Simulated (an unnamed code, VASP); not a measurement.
# Sc: VASP beside the unnamed code, part 2 of 2

One calculation is typed for both programs; each brings its own data sets. How far apart do they land? The cell is taken from a series of runs on this material, whose earlier steps may have relaxed, scaled, displaced or heated it; both programs get it as it stands.

VASP 6.6.1 and the unnamed code.

So far: The starting structure; VASP: zone-centre phonons, LDA.

## (3) the unnamed code: zone-centre phonons, LDA

Level of this step: the unnamed code beside VASP: Kohn-Sham DFT, plane waves, LDA (unnamed code).

The unnamed code runs on its PAW soft_1 files.

The same cell, functional (in two slightly different forms), mesh and smearing now go to the unnamed code, which takes its cutoff from its data sets.

The input, input.yaml:

```yaml
crystal:
  lattice:
    - [3.2591329805, 0.0, 0.0]
    - [-1.6295664903, 2.8224919554, 0.0]
    - [0.0, 0.0, 4.7829555896]
  atoms:
    - { symbol: Sc, position: [0.3333333613, 0.6666666387, 0.25] }
    - { symbol: Sc, position: [0.6666666387, 0.3333333613, 0.75] }
kpoints:
  mp_grid: { grid: [15, 15, 8] }
hamiltonian:
  xc: lda
  pseudopotentials: { kind: paw, paw: { folder: soft_1 }, xc_functional: pbe }
scf:
  occupations: { method: methfessel_paxton, width: 0.2 }
output:
  eigenvalues: true
phonons:
  method: dfpt
```

Started as:

```bash
$ dft run input.yaml --threads 4 --pin off --max-ram 10240MiB --backend cpu --events-out ev --progress --plain --runs-dir out
```

Numbers of over 12 decimals in the logs are rounded to 6 here.

Log:

```text
zone centre: on kpoints.mp_grid the ground state, and the responses unless they are solved on pairs of k-points, stand on 320 of the mesh's 1800 k-points, reduced under 4 symmetry operations, with k and −k counted as one. Each operation leaves every solved displacement unchanged or reverses it
Engine: dft, x86_64-unknown-linux-gnu
Pseudopotentials: kind: paw
Pseudopotential: Sc, paw, valence charge 11, recommended cutoff 420 eV (normal), soft_1/Sc.paw
Functional definition: SPW92
  exchange = slater_x
  correlation = pw_c
Crystal: 2 atoms, lattice volume = 43.998 Å³
Basis set: ecut = 420 eV, 891 PW (Γ), exchange–correlation on 48×48×64 points (8 copies of the dense FFT grid, shifted against one another)
Bands: 15, of which v1, the nominal top of the filled ones, is band 11 counted from 1 (10 counted from 0)
Symmetry: 24 space group operations
k-points: 320 of 1800 (irreducible under 4 space group operations, time reversal used)
Non-local potential: Sc, projectors of the file, l = 0: 3, l = 1: 2, l = 2: 3, l = 3: 1
PAW form: soft (Blöchl's): semilocal exchange-correlation on the pseudo side does not see the compensation charge
PAW frozen core: Sc, regenerated for the run's functional, and the local potential with it (the file was generated under x = pbe(κ = 0.804, μ = 0.219515), c = pbe(β = 0.066725))
PAW one-centre angular grid: Sc, 590 points (default); XC on 64 Gauss nodes
Initial density: superposition of atomic densities (chi_scale 0.1, normalization cell)
Initial wavefunctions: pseudopotential atomic-orbital guess
Functional: x = slater, c = lda
SCF iter   1: F=—  HF=-4178.121949 eV  |F-HF|=—  |Δ(HF+E_count)|=         —  Δρ=2.42e-2  dr2=3.02e-1  ethr=3.10e-3  ⟨swp⟩=3.1  Hψ=17666  notcnv=0
preconditioner: auto → none  [metal: Δε(μ)=0.003 eV  Ē_g=2.788 eV  σ=0.200 eV  W_gap=0.01  n_scr=8 (ndim 8)  ℏωp=13.7 eV  f_vac=0.000  D(μ)=3.34/eV (n_scr^D=34)  sad-step TF]
SCF iter   2: F=—  HF=-4178.040653 eV  |F-HF|=—  |Δ(HF+E_count)|=   8.13e-2  S|Δr|=    0.00e0  Δρ=1.34e-2  dr2=1.01e-1  ethr=1.37e-3  ⟨swp⟩=2.0  Hψ=8366  notcnv=0  defer=6
SCF iter   3: F=—  HF=-4178.005012 eV  |F-HF|=—  |Δ(HF+E_count)|=   3.56e-2  S|Δr|=    0.00e0  Δρ=1.05e-3  dr2=2.60e-4  ethr=4.58e-4  ⟨swp⟩=3.0  Hψ=9274  notcnv=0  defer=6
SCF iter   4: F=—  HF=-4178.005246 eV  |F-HF|=—  |Δ(HF+E_count)|=   2.34e-4  S|Δr|=    0.00e0  Δρ=5.93e-5  dr2=1.00e-6  ethr=1.18e-6  ⟨swp⟩=2.7  Hψ=8434  notcnv=0  defer=6
SCF iter   5: F=—  HF=-4178.005246 eV  |F-HF|=—  |Δ(HF+E_count)|=   3.13e-7  S|Δr|=    0.00e0  Δρ=2.11e-5  dr2=1.72e-7  ethr=4.56e-9  ⟨swp⟩=2.0  Hψ=8509  notcnv=0  defer=6
SCF iter   6: F=—  HF=-4178.005246 eV  |F-HF|=—  |Δ(HF+E_count)|=   6.56e-8  S|Δr|=    0.00e0  Δρ=2.13e-6  dr2=1.55e-9  ethr=7.80e-10  ⟨swp⟩=2.9  Hψ=8731  notcnv=0  defer=6
SCF iter   7: F=—  HF=-4178.005246 eV  |F-HF|=—  |Δ(HF+E_count)|=  4.97e-10  S|Δr|=    0.00e0  Δρ=4.52e-7  dr2=8.49e-11  ethr=7.06e-12  ⟨swp⟩=2.0  Hψ=8183  notcnv=0  defer=6
SCF iter   8: F=-4178.005246 eV  HF=-4178.005246 eV  |F-HF|=9.09e-13  |Δ(HF+E_count)|=  2.64e-11  S|Δr|=    0.00e0  Δρ=7.14e-8  dr2=2.07e-12  ethr=1.00e-12  ⟨swp⟩=4.5  Hψ=17385  notcnv=0
SCF 1 converged in 8 iterations: F = -4178.005246 eV  dr2 = 2.07e-12
  greatest PAW one-centre occupation: 0.998 electrons in one spin orbital (limit 2), on the Sc atom at site 1 (counted from 0), in its partial waves of l = 0
DFPT response loops at Γ: preconditioner auto → Kerker (q_TF=auto, 2.431 Å⁻¹) (partly filled bands, converged f_vac=0.000); β = 1.00, the filter's whole step (`scf.mixing.beta` (0.50) is not read by the response loops under this deck's `scf.mixing.preconditioner`; to damp them name `kerker` or `kerker_dos`, under which they read `scf.mixing.beta`, and type it under 1.00, their step now; both keys bind the ground state too); Broyden in place of MSR1
SCF converged after 8 iterations
Stability not checked: this state was not tested for a lower state beside it, because cold or Methfessel-Paxton smearing, or corrected tetrahedra, fill the levels in a way that the test cannot read (fill_not_monotonic; see scf.lower_state_search)
Free energy (F): -4178.005246 eV
Harris-Foulkes:  -4178.005246 eV  (|F-HF|=9.09e-13)
Internal energy: -4178.004882 eV  (E = F + TS)
E sigma→0 (E₀):  -4178.005155 eV
Entropy (-TS):   -0.000364 eV (-0.182 meV/atom)
Fermi energy:    10.156384 eV
--- Per-component energies (eV) ---
  E_band       = -308.361086
  E_kinetic    = 416.913918
  E_local      = -1610.884231  (includes V_loc(G=0)·N_el)
  E_nonlocal   = 293.615088
  E_hartree    = 575.239843
  E_xc         = -170.000592
  E_vxc        = -210.288837  (∫ρ·V_xc dr)
  E_paw        = -1890.162174  (= ΣΔE_a)
  E_vpaw       = -348.196832  (= ΣTr[D̂ρ^β])
  E_aug_tail   = 0.000052  (compensation charges beyond the density's cutoff)
  E_ewald      = -1793.336632
  E_core_change = 0.609846  (= ΣΔE_core)
  E_smearing   = -0.000364  (= −TS)
  E_closure    = -0.000000  (closes the sum)
  Σ components = -4178.005246   (vs F -4178.005246, Δ=0.00e0)
--- Band table (eV; the first three rows and the last of 320) ---
  k-point 0: bands = [... 7 lower, -17.0085, 4.9272, 8.4276, 11.6857, 11.7608, 11.7608, 12.3887, 12.3887]
  k-point 1: bands = [... 7 lower, -17.0376, 5.0554, 8.3526, 11.5082, 11.6465, 11.6465, 12.2788, 12.2788]
  k-point 2: bands = [... 7 lower, -17.1068, 5.4287, 8.0578, 11.2300, 11.5098, 11.5098, 12.0287, 12.0287]
  k-point 319: bands = [... 7 lower, -17.1286, 8.7940, 8.7940, 10.3399, 10.3399, 10.9887, 10.9887, 12.5542]
--- Phonons (Γ-DFPT): 2 representative perturbations + reference, on 320 of 1800 k-points (Σ response iterations 6) ---
  k mesh reduced under 4 symmetry operations, with k and −k counted as one. Each operation leaves every solved displacement unchanged or reverses it
  ASR residual: 4.827e-5 → 0.000e0 eV/Å²; symmetrization residual: 3.065e-10 eV/Å²
  ASR residual per site (eV/Å²): 4.83e-5 4.83e-5
  Γ frequencies (cm⁻¹): 0.00 0.00 0.00 149.65 149.65 273.78
  non-analytic LO–TO correction: not included (Born effective charges unavailable; polar crystals: no LO–TO splitting at Γ)
```

Run time: 58 s. Hardware: 4 threads of Intel Xeon at 2.50GHz (Skylake/Cascade Lake), shared host; peak memory 0.97 GiB.

## (4) Differences

Known differences besides the potentials themselves: the cutoff is 420 eV in the unnamed code and 500 eV in VASP; VASP's log shows a relativistic correction to its local exchange, the unnamed code's none. Total energies have different zeros and are not compared.

Both answers:

| quantity | unnamed code | VASP | difference |
| --- | --- | --- | --- |
| optical mode 1 to 2 (cm⁻¹) | 149.7 | 150.0 | -0.25 % |
| optical mode 3 (cm⁻¹) | 273.8 | 274.9 | -0.39 % |

Modes are paired by rising frequency, not by their patterns, so a pair may set unlike modes beside each other; they are those without the splitting of longitudinal modes.

## (5) What came out

- r.m.s. difference of the optical zone-centre modes, each program's sorted by frequency (zone-centre phonons, LDA): 0.70 cm⁻¹

In words: The r.m.s. difference of the optical zone-centre modes, each program's sorted by frequency is 0.70 cm⁻¹ (zone-centre phonons, LDA). How closely two codes agree says nothing of how well the functional describes the real material.

[Lines on the potential files, build, host, timing and source positions are cut from VASP's logs without a mark.]

[Logs are printed without paths, hosts, clocks, repeated set-up lines and the standing remarks that a program may print on its own settings, such as how far it seeks lower states.]

[Hosts, paths, dates, database ids (printed as entryN), source tags and the programs' standing remarks are cut or masked in the printed files.]

[VASP runs that did not converge can be left out without a line of their own.]
